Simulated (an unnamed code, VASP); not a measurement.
**Bi2Se3 (Paraguanajuatite) in two plane-wave programs**

Aim: how closely do two programs agree when they are given the same cell, functional and k mesh?

Method: plane waves, with VASP 6.6.1 beside it; band structure at LDA, band structure at PBEsol and band structure at PBE, in the unnamed code.

## (1) The structure

The structure is trigonal, space group R-3m (No. 166). The conventional cell has a = 4.143 Å, b = 4.143 Å, c = 28.636 Å, α = 90.00°, β = 90.00°, γ = 120.00°. Nearest to Bi lie 6 Se at 2.85 to 3.07 Å. Nearest to Se lie 6 Bi at 3.07 Å. Se has 3 Bi at 2.85 Å nearest. Farther neighbours and most contacts between anions are not listed.

Coordinates:

```
Bi Se
1.0
     2.07150    1.19598    9.54533
    -2.07150    1.19598    9.54533
     0.00000   -2.39196    9.54533
Bi Se
2 3
Direct
  0.40080 0.40080 0.40080
  0.59920 0.59920 0.59920
  0.00000 0.00000 0.00000
  0.21170 0.21170 0.21170
  0.78830 0.78830 0.78830
```

## (2) VASP: band structure, LDA

Levels along a path test the potential and the projectors away from the mesh points.

Lines of VASP's logs that name or quote its potential files are left out.

Contents of INCAR:

```
SYSTEM = Bi2Se3
PREC = Accurate
ENCUT = 400
EDIFF = 1E-06
NELM = 100
ISMEAR = 0
SIGMA = 0.02
LREAL = .FALSE.
ALGO = Normal
GGA = CA
NBANDS = 39
LORBIT = 11
LWAVE = .FALSE.
LCHARG = .FALSE.
KPAR = 8
```

Contents of POSCAR:

```
Bi2Se3
1.0
    2.0715000000      1.1959810826      9.5453333333
   -2.0715000000      1.1959810826      9.5453333333
    0.0000000000     -2.3919621653      9.5453333333
Bi Se
2 3
Direct
    0.4008000000      0.4008000000      0.4008000000
    0.5992000000      0.5992000000      0.5992000000
    0.0000000000      0.0000000000      0.0000000000
    0.2117000000      0.2117000000      0.2117000000
    0.7883000000      0.7883000000      0.7883000000
```

Contents of KPOINTS:

```
Automatic mesh
0
Gamma
4 4 4
0 0 0
```

Contents of KPOINTS_OPT:

```
Line mode
16
Line-mode
Reciprocal
  0.00000000   0.00000000   0.00000000 GAMMA
  0.50000000   0.00000000   0.00000000 L

  0.50000000   0.00000000   0.00000000 L
  0.50000000   0.17713253  -0.17713253 B1

  0.82286747   0.50000000   0.17713253 B
  0.50000000   0.50000000   0.50000000 Z

  0.50000000   0.50000000   0.50000000 Z
  0.00000000   0.00000000   0.00000000 GAMMA

  0.00000000   0.00000000   0.00000000 GAMMA
  0.33856627   0.00000000  -0.33856627 X

  0.66143373   0.33856627   0.00000000 Q
  0.50000000   0.50000000   0.00000000 F

  0.50000000   0.50000000   0.00000000 F
  0.66143373   0.66143373   0.17713253 P1

  0.66143373   0.66143373   0.17713253 P1
  0.50000000   0.50000000   0.50000000 Z

  0.50000000   0.00000000   0.00000000 L
  0.82286747   0.33856627   0.33856627 P
```

The projector-augmented-wave data sets are Bi_d and Se (PBE family, release 64).

On the command line:

```
mpirun -np 8 vasp_std
```

Numbers of over 12 decimals in the logs are rounded to 6 here.

What it wrote:

```text
[banner, memory and clock lines left out]
running    8 mpi-ranks, on    1 nodes
 distrk:  each k-point on    1 cores,    8 groups
 distr:  one band on    1 cores,    1 groups

 POSCAR found type information on POSCAR BiSe
 POSCAR found :  2 types and       5 ions
|                                                                             |
|           W    W    AA    RRRRR   N    N  II  N    N   GGGG   !!!           |
|           W    W   A  A   R    R  NN   N  II  NN   N  G    G  !!!           |
|           W    W  A    A  R    R  N N  N  II  N N  N  G       !!!           |
|           W WW W  AAAAAA  RRRRR   N  N N  II  N  N N  G  GGG   !            |
|           WW  WW  A    A  R   R   N   NN  II  N   NN  G    G                |
|           W    W  A    A  R    R  N    N  II  N    N   GGGG   !!!           |
|                                                                             |
|     For optimal performance we recommend to set                             |
|       NCORE = 2 up to number-of-cores-per-socket                            |
|     NCORE specifies how many cores store one orbital (NPAR=cpu/NCORE).      |
|     This setting can greatly improve the performance of VASP for DFT.       |
|     The default, NCORE=1 might be grossly inefficient on modern             |
|     multi-core architectures or massively parallel machines. Do your        |
|     Unfortunately you need to use the default for GW and RPA                |
|     calculations (for HF NCORE is supported but not extensively tested      |
|     yet).                                                                   |
|                                                                             |

|                                                                             |
|               ----> ADVICE to this user running VASP <----                  |
|                                                                             |
|     You enforced a specific xc type in the INCAR file but a different       |
|     [... a line on the potential file left out ...]
|     I HOPE YOU KNOW WHAT YOU ARE DOING!                                     |
|                                                                             |

 LDA part: xc-table for (Slater(with rela. corr.)+CA(PZ))
 , standard interpolation
 POSCAR, INCAR and KPOINTS ok, starting setup
 FFT: planning ... GRIDC
 FFT: planning ... GRID_SOFT
 FFT: planning ... GRID
 WAVECAR not read
 entering main loop
       N       E                     dE             d eps       ncg     rms          rms(c)
DAV:   1     0.425553031117E+03    0.42555E+03   -0.19061E+04  1014   0.105E+03
DAV:   2     0.257132118147E+02   -0.39984E+03   -0.37589E+03  1069   0.314E+02
DAV:   3    -0.223166892667E+02   -0.48030E+02   -0.46506E+02  1206   0.121E+02
DAV:   4    -0.243052275738E+02   -0.19885E+01   -0.19752E+01  1212   0.272E+01
DAV:   5    -0.243794605725E+02   -0.74233E-01   -0.74224E-01  1402   0.507E+00    0.493E+00
DAV:   6    -0.235326580190E+02    0.84680E+00   -0.88060E-01  1470   0.706E+00    0.302E+00
DAV:   7    -0.235236241475E+02    0.90339E-02   -0.29522E-01  1267   0.205E+00    0.159E+00
DAV:   8    -0.235207826602E+02    0.28415E-02   -0.35450E-02  1245   0.738E-01    0.517E-01
DAV:   9    -0.235200134666E+02    0.76919E-03   -0.27445E-03  1242   0.283E-01    0.883E-02
DAV:  10    -0.235199994964E+02    0.13970E-04   -0.32608E-04  1206   0.976E-02    0.398E-02
DAV:  11    -0.235200047089E+02   -0.52124E-05   -0.54705E-05  1240   0.345E-02    0.186E-02
DAV:  12    -0.235200077157E+02   -0.30069E-05   -0.17725E-05  1174   0.210E-02    0.532E-03
DAV:  13    -0.235200075395E+02    0.17627E-06   -0.10439E-06   825   0.585E-03
   1 F= -.23520008E+02 E0= -.23520007E+02  d E =-.396282E-06
 Start KPOINTS_OPT (optional k-point list driver)
k-point batch [1-13\144]
       N       E                     dE             ncg
DAV:   1     0.806471346879E+03   -0.51070E+04     1014
DAV:   2    -0.440927302648E+04   -0.52157E+04     1036
DAV:   3    -0.506017240546E+04   -0.65090E+03     1247
DAV:   4    -0.508757824528E+04   -0.27406E+02     1212
DAV:   5    -0.508852451820E+04   -0.94627E+00     1384
DAV:   6    -0.508854074798E+04   -0.16230E-01     1372
DAV:   7    -0.508854108695E+04   -0.33897E-03     1407
DAV:   8    -0.508854109265E+04   -0.57049E-05     1324
DAV:   9    -0.508854109276E+04   -0.11246E-06      697
[...]
k-point batch [144-144\144]
       N       E                     dE             ncg
DAV:   1     0.151383971373E+05   -0.12568E+04       78
DAV:   2     0.147469445593E+05   -0.39145E+03       78
DAV:   3     0.147011532062E+05   -0.45791E+02      100
DAV:   4     0.146993350593E+05   -0.18181E+01      100
DAV:   5     0.146992941006E+05   -0.40959E-01      116
DAV:   6     0.146992933402E+05   -0.76039E-03      108
DAV:   7     0.146992933262E+05   -0.14010E-04      116
DAV:   8     0.146992933258E+05   -0.37868E-06      100
```

OUTCAR, selected parts (step 2):

```text
ion  position               nearest neighbor table
   1  0.401  0.401  0.401-   5 2.85   5 2.85   5 2.85   3 3.07   3 3.07   3 3.07
   2  0.599  0.599  0.599-   4 2.85   4 2.85   4 2.85   3 3.07   3 3.07   3 3.07
   3  0.000  0.000  0.000-   2 3.07   2 3.07   1 3.07   1 3.07   2 3.07   1 3.07
   4  0.212  0.212  0.212-   2 2.85   2 2.85   2 2.85
   5  0.788  0.788  0.788-   1 2.85   1 2.85   1 2.85

  LATTYP: Found a trigonal (rhomboedric) cell.
 ALAT       =     9.8404710987
 COS(alpha) =     0.9113725833

 Subroutine GETGRP returns: Found 12 space group operations
 (whereof 12 operations were pure point group operations)

The static configuration has the point symmetry D_3d.

 Found     13 irreducible k-points:

   k-points           NKPTS =     13   k-points in BZ     NKDIM =     13   number of bands    NBANDS=     39

   dimension x,y,z NGX =    64 NGY =   64 NGZ =   64
   dimension x,y,z NGXF=   128 NGYF=  128 NGZF=  128

   ENCUT  =  400.0 eV  29.40 Ry    5.42 a.u.  16.05 16.05 16.05*2*pi/ulx,y,z

   NELECT =      48.0000    total number of electrons

 k-points in reciprocal lattice and weights: Automatic mesh
   0.00000000  0.00000000  0.00000000       0.016
   0.25000000  0.00000000 -0.00000000       0.094
   0.50000000  0.00000000 -0.00000000       0.047
   0.25000000  0.25000000 -0.00000000       0.094
   0.50000000  0.25000000 -0.00000000       0.188
  -0.25000000  0.25000000  0.00000000       0.094
   0.50000000  0.50000000 -0.00000000       0.047
   0.25000000  0.25000000  0.25000000       0.031
   0.50000000  0.25000000  0.25000000       0.094
  -0.25000000  0.25000000  0.25000000       0.094
   0.50000000  0.50000000  0.25000000       0.094
  -0.25000000  0.50000000  0.25000000       0.094
   0.50000000  0.50000000  0.50000000       0.016

 average (electrostatic) potential at core
       1-106.2524       2-106.2524       3 -52.8984       4 -53.0924       5 -53.0924

 E-fermi :   4.7291

 k-point     1 :       0.0000    0.0000    0.0000
  band No.  band energies     occupation
    ...
     20       2.8101      2.00000
     21       2.8101      2.00000
     22       3.4967      2.00000
     23       3.4967      2.00000
     24       4.6770      1.99977
     25       4.7812      0.00023
     26       6.0034      0.00000
     27       6.0034      0.00000
     28       6.7224      0.00000
     29       7.3305      0.00000
    ...

 k-point     2 :       0.2500    0.0000   -0.0000
  band No.  band energies     occupation
    ...
     20       2.2970      2.00000
     21       2.7994      2.00000
     22       3.4554      2.00000
     23       3.5312      2.00000
     24       4.1495      2.00000
     25       5.7922      0.00000
     26       6.5440      0.00000
     27       6.8031      0.00000
     28       7.3742      0.00000
     29       7.7865      0.00000
    ...

 k-point     3 :       0.5000    0.0000   -0.0000
  band No.  band energies     occupation
    ...
     20       1.6361      2.00000
     21       1.6427      2.00000
     22       2.5135      2.00000
     23       3.4692      2.00000
     24       4.1223      2.00000
     25       5.4154      0.00000
     26       6.5375      0.00000
     27       7.5483      0.00000
     28       7.7789      0.00000
     29       8.7036      0.00000
    ...

  Total       -1.4240062     -1.4240062     -1.6880262      0.0000000      0.0000000      0.0000000
  in kB      -16.0794383    -16.0794383    -19.0606702      0.0000000      0.0000000      0.0000000
  external PRESSURE =     -17.0731822 kB  Pullay stress =       0.0000000 kB

  energy-cutoff  :      400.00
  volume of cell :      141.89
      direct lattice vectors                 reciprocal lattice vectors
     2.071500000  1.195981083  9.545333333     0.241370987  0.139355604  0.034921078
    -2.071500000  1.195981083  9.545333333    -0.241370987  0.139355604  0.034921078
     0.000000000 -2.391962165  9.545333333     0.000000000 -0.278711209  0.034921078

 POSITION                                       TOTAL-FORCE (eV/Angst)
 -----------------------------------------------------------------------------------
      0.00000     -0.00000     11.47731         0.000000      0.000000     -0.173863
      0.00000     -0.00000     17.15869         0.000000     -0.000000      0.173863
      0.00000      0.00000      0.00000         0.000000      0.000000      0.000000
      0.00000     -0.00000      6.06224         0.000000      0.000000     -0.027166
      0.00000     -0.00000     22.57376         0.000000     -0.000000      0.027166
 -----------------------------------------------------------------------------------
    total drift:                               -0.000000     -0.000000      0.000000

  FREE ENERGIE OF THE ION-ELECTRON SYSTEM (eV)
  ---------------------------------------------------
  free  energy   TOTEN  =       -23.5200075395 eV

  energy  without entropy=      -23.5200071432  energy(sigma->0) =      -23.52000734

 total charge
# of ion       s       p       d       tot
------------------------------------------
    1        1.610   1.087   9.966  12.664
    2        1.610   1.087   9.966  12.664
    3        1.479   2.301   0.021   3.801
    4        1.498   2.245   0.023   3.766
    5        1.498   2.245   0.023   3.766
--------------------------------------------------
tot          7.695   8.965  20.000  36.660

[... 3 further parts left out ...]
```

The PAW data sets were made with PBE, though LDA sets exist; this is a small mismatch.

## (3) the unnamed code: band structure, LDA

The unnamed code runs on its default PAW (the set named soft_2) files.

The same cell, functional (in two slightly different forms), mesh and smearing now go to the unnamed code, which takes its cutoff from its data sets.

Contents of input.yaml:

```yaml
crystal:
  lattice:
    - [2.0715, 1.1959810826, 9.5453333333]
    - [-2.0715, 1.1959810826, 9.5453333333]
    - [0.0, -2.3919621653, 9.5453333333]
  atoms:
    - { symbol: Bi, position: [0.4008, 0.4008, 0.4008] }
    - { symbol: Bi, position: [0.5992, 0.5992, 0.5992] }
    - { symbol: Se, position: [0.0, 0.0, 0.0] }
    - { symbol: Se, position: [0.2117, 0.2117, 0.2117] }
    - { symbol: Se, position: [0.7883, 0.7883, 0.7883] }
hamiltonian:
  xc: lda
  pseudopotentials: { kind: paw }
kpoints:
  mp_grid: { grid: [4, 4, 4] }
  band_path:
    path:
      - [0.0, 0.0, 0.0]
      - [0.13333, 0.0, 0.0]
      - [0.3, 0.0, 0.0]
      - [0.46667, 0.0, 0.0]
      - [0.5, 0.03543, -0.03543]
      - [0.5, 0.09447, -0.09447]
      - [0.5, 0.15351, -0.15351]
      - [0.77982, 0.5, 0.22018]
      - [0.6722, 0.5, 0.3278]
      - [0.56457, 0.5, 0.43543]
      - [0.46667, 0.46667, 0.46667]
      - [0.3, 0.3, 0.3]
      - [0.13333, 0.13333, 0.13333]
      - [0.0, 0.0, 0.0]
      - [0.11286, 0.0, -0.11286]
      - [0.20314, 0.0, -0.20314]
      - [0.316, 0.0, -0.316]
      - [0.62915, 0.37085, 0.0]
      - [0.57534, 0.42466, 0.0]
      - [0.52152, 0.47848, 0.0]
      - [0.52152, 0.52152, 0.02362]
      - [0.57534, 0.57534, 0.08266]
      - [0.62915, 0.62915, 0.14171]
      - [0.65067, 0.65067, 0.19866]
      - [0.59686, 0.59686, 0.30628]
      - [0.54305, 0.54305, 0.4139]
      - [0.5, 0.0, 0.0]
      - [0.60762, 0.11286, 0.11286]
      - [0.71524, 0.22571, 0.22571]
      - [0.82287, 0.33857, 0.33857]
    npoints: 1
scf:
  occupations: { method: gaussian, width: 0.02 }
  n_extra_bands: 8
output:
  forces: true
  stress: true
  eigenvalues: true
```

On the command line:

```
dft run input.yaml --threads 2 --pin off --max-ram 4608MiB --backend cpu --events-out ev --progress --plain --runs-dir out
```

What it wrote:

```text
basis.fft_grid_basis auto: the FFT boxes are laid along the combinations [[1, 0, -1], [0, 1, -1], [0, 0, 1]] of the cell's own vectors, 4.143, 4.143 and 9.840 Å long. The dense box has 30×30×72 points. Along the cell's own vectors, as sized, it would have 72×72×72, 5.76 times as many. Of the 12 symmetry operations that the crystal satisfies within crystal.symmetry.tolerance (time reversal apart; of a slab, those that [...]
scf.n_extra_bands = 8 over 39 filled bands (N_el = 78.0): the run solves 47 bands
Engine: dft, aarch64-unknown-linux-gnu
Pseudopotentials: kind: paw
Pseudopotential: Bi, paw, valence charge 15, recommended cutoff 420 eV (normal), Bi.paw
Pseudopotential: Se, paw, valence charge 16, recommended cutoff 420 eV (normal), Se.paw
Functional definition: SPW92
  exchange = slater_x
  correlation = pw_c
Crystal: 5 atoms, lattice volume = 141.890 Å³
Basis set: ecut = 420 eV, 2743 PW (Γ), FFT grids on a1−a3, a2−a3, a3
Bands: 47, of which v1, the nominal top of the filled ones, is band 39 counted from 1 (38 counted from 0)
Symmetry: 12 space group operations
Space group: R-3m (ITA 166), of the structure as read, at distance tolerance 5.2e-5 Å
k-points: 13 of 64
Non-local potential: Bi, projectors of the file, l = 0: 2, l = 1: 2, l = 2: 2, l = 3: 2
Non-local potential: Se, projectors of the file, l = 0: 2, l = 1: 2, l = 2: 3, l = 3: 1
PAW form: soft (Blöchl's): semilocal exchange-correlation on the pseudo side does not see the compensation charge
PAW frozen core: Bi, regenerated for the run's functional, and the local potential with it (the file was generated under x = pbe(κ = 0.804, μ = 0.219515), c = pbe(β = 0.066725))
PAW frozen core: Se, regenerated for the run's functional, and the local potential with it (the file was generated under x = pbe(κ = 0.804, μ = 0.219515), c = pbe(β = 0.066725))
PAW one-centre angular grid: Bi, 590 points (default); XC on 64 Gauss nodes
PAW one-centre angular grid: Se, 590 points (default); XC on 64 Gauss nodes
Initial density: superposition of atomic densities (neutral atoms: chi_scale 0, normalization atom), corrected by the library's trained network
Initial wavefunctions: pseudopotential atomic-orbital guess
Functional: x = slater, c = lda
SCF iter   1: F=—  HF=-40323.319877 eV  |F-HF|=—  |Δ(HF+E_count)|=         —  Δρ=4.53e-3  dr2=4.83e-2  ethr=1.77e-3  ⟨swp⟩=7.3  Hψ=2474  notcnv=0
preconditioner: auto → LDOS  [insulator: Δε(μ)=0.044 eV  Ē_g=9.317 eV  σ=0.020 eV  W_gap=0.88  n_scr=36 (ndim 8)  ℏωp=16.5 eV  f_vac=0.033  D(μ)=0.53/eV (n_scr^D=2)  ε∞_Penn≈4.1  β→1.0]
SCF iter   2: F=—  HF=-40323.334662 eV  |F-HF|=—  |Δ(HF+E_count)|=   1.48e-2  Δρ=4.32e-3  dr2=1.88e-1  ethr=6.19e-5  ⟨swp⟩=3.2  Hψ=1193  notcnv=0  defer=22
preconditioner: auto → Resta (q_TF=auto, 2.469 Å⁻¹)  ε∞=4.1  [insulator: Δε(μ)=0.210 eV  Ē_g=9.355 eV  σ=0.020 eV  W_gap=1.00  n_scr=36 (ndim 8)  ℏωp=16.5 eV  f_vac=0.030  D(μ)=0.00/eV (n_scr^D=0)  ε∞_Penn≈4.1  β→0.5]
SCF iter   3: F=—  HF=-40323.309932 eV  |F-HF|=—  |Δ(HF+E_count)|=   2.47e-2  Δρ=1.41e-3  dr2=1.99e-3  ethr=6.19e-5  ⟨swp⟩=3.8  Hψ=1152  notcnv=0  defer=22
SCF iter   4: F=—  HF=-40323.309520 eV  |F-HF|=—  |Δ(HF+E_count)|=   4.12e-4  Δρ=2.50e-4  dr2=1.99e-4  ethr=2.55e-6  ⟨swp⟩=2.6  Hψ=1082  notcnv=0  defer=22
SCF iter   5: F=—  HF=-40323.309478 eV  |F-HF|=—  |Δ(HF+E_count)|=   4.18e-5  Δρ=9.60e-5  dr2=1.74e-5  ethr=2.55e-7  ⟨swp⟩=2.3  Hψ=1016  notcnv=0  defer=22
SCF iter   6: F=—  HF=-40323.309497 eV  |F-HF|=—  |Δ(HF+E_count)|=   1.91e-5  Δρ=2.52e-5  dr2=2.28e-6  ethr=2.23e-8  ⟨swp⟩=2.0  Hψ=986  notcnv=0  defer=22
SCF iter   7: F=—  HF=-40323.309497 eV  |F-HF|=—  |Δ(HF+E_count)|=   5.78e-7  Δρ=1.11e-5  dr2=2.80e-7  ethr=2.92e-9  ⟨swp⟩=2.0  Hψ=959  notcnv=0  defer=22
SCF iter   8: F=-40323.309497 eV  HF=-40323.309497 eV  |F-HF|=1.35e-8  |Δ(HF+E_count)|=   6.77e-8  Δρ=3.08e-6  dr2=2.14e-8  ethr=1.28e-10  ⟨swp⟩=10.3  Hψ=2680  notcnv=0
SCF 1 converged in 8 iterations: F = -40323.309497 eV  dr2 = 2.14e-8
  greatest PAW one-centre occupation: 1.000 electrons in one spin orbital (limit 2), on the Se atom at site 4 (counted from 0), in its partial waves of l = 2
NSCF: frozen V_eff on 30 k-points
SCF converged after 8 iterations
Free energy (F): -40323.309497 eV
Harris-Foulkes:  -40323.309497 eV  (|F-HF|=1.35e-8)
Internal energy: -40323.309496 eV  (E = F + TS)
E sigma→0 (E₀):  -40323.309497 eV
Entropy (-TS):   -0.000000 eV (-0.000 meV/atom)
Fermi energy:    8.793566 eV
--- Per-component energies (eV) ---
  E_band       = -1368.077677
  E_kinetic    = 960.436491
  E_local      = -10393.542821  (includes V_loc(G=0)·N_el)
  E_nonlocal   = -636.056436
  E_hartree    = 4612.336763
  E_xc         = -612.931257
  E_vxc        = -585.919517  (∫ρ·V_xc dr)
  E_paw        = -26185.815113  (= ΣΔE_a)
  E_vpaw       = 62.325412  (= ΣTr[D̂ρ^β])
  E_aug_tail   = -0.002861  (compensation charges beyond the density's cutoff)
  E_ewald      = -8074.376580
  E_core_change = 6.642317  (= ΣΔE_core)
  E_smearing   = -0.000000  (= −TS)
  E_closure    = 0.000000  (closes the sum)
  Σ components = -40323.309497   (vs F -40323.309497, Δ=0.00e0)
--- Forces (eV/Å), atoms counted from 1 ---
  atom   1  Bi     0.00000000     0.00000000    -0.14763727
  atom   2  Bi     0.00000000    -0.00000000     0.14763727
  atom   3  Se    -0.00000000    -0.00000000     0.00000000
  atom   4  Se     0.00000000    -0.00000000     0.02161458
  atom   5  Se     0.00000000     0.00000000    -0.02161458
  max |Σ_I F_I| component: 2.78e-17 eV/Å
--- Stress (GPa, compression-positive) ---
       -1.852115       0.000000       0.000000
        0.000000      -1.852115       0.000000
        0.000000       0.000000      -2.146943
  P = ⅓ Tr σ = -1.9504 GPa (-19.504 kbar)
--- Band table (eV; the first three rows and the last of 13) ---
  k-point 0: bands = [... 35 lower, 6.8910, 7.5760, 7.5760, 8.7383, 8.8489, 10.0802, 10.0802, 10.7950, ... 4 higher]
  k-point 1: bands = [... 35 lower, 6.8689, 7.5341, 7.6040, 8.2135, 9.8654, 10.6152, 10.8750, 11.4407, ... 4 higher]
  k-point 2: bands = [... 35 lower, 5.7221, 6.5915, 7.5484, 8.1869, 9.4902, 10.6114, 11.6282, 11.8448, ... 4 higher]
  k-point 12: bands = [... 35 lower, 7.1501, 7.4080, 7.4080, 8.2503, 9.3126, 10.3959, 10.3959, 10.7183, ... 4 higher]
```

It took 9.6 s on 2 threads of Arm Neoverse N1, shared host; peak memory 0.4 GiB; 18 s of CPU time.

In the SCF lines HF is the Harris–Foulkes energy and dr2 the Hartree energy of the density residual, in eV; the loop may stop once dr2 is under the threshold and the program's other checks hold. Hψ counts applications of the Hamiltonian.

[end of part 1 of 3]

[Lines on the potential files, build, host, timing and source positions are cut from VASP's logs without a mark.]

[Logs are printed without paths, hosts, clocks, repeated set-up lines and the standing remarks that a program may print on its own settings, such as how far it seeks lower states.]

[Hosts, paths, dates, database ids (printed as entryN), source tags and the programs' standing remarks are cut or masked in the printed files.]

[VASP's PBE data sets in a run with another functional are called a small mismatch above; for pressures it isn't always small: they can move by 1 GPa and more.]
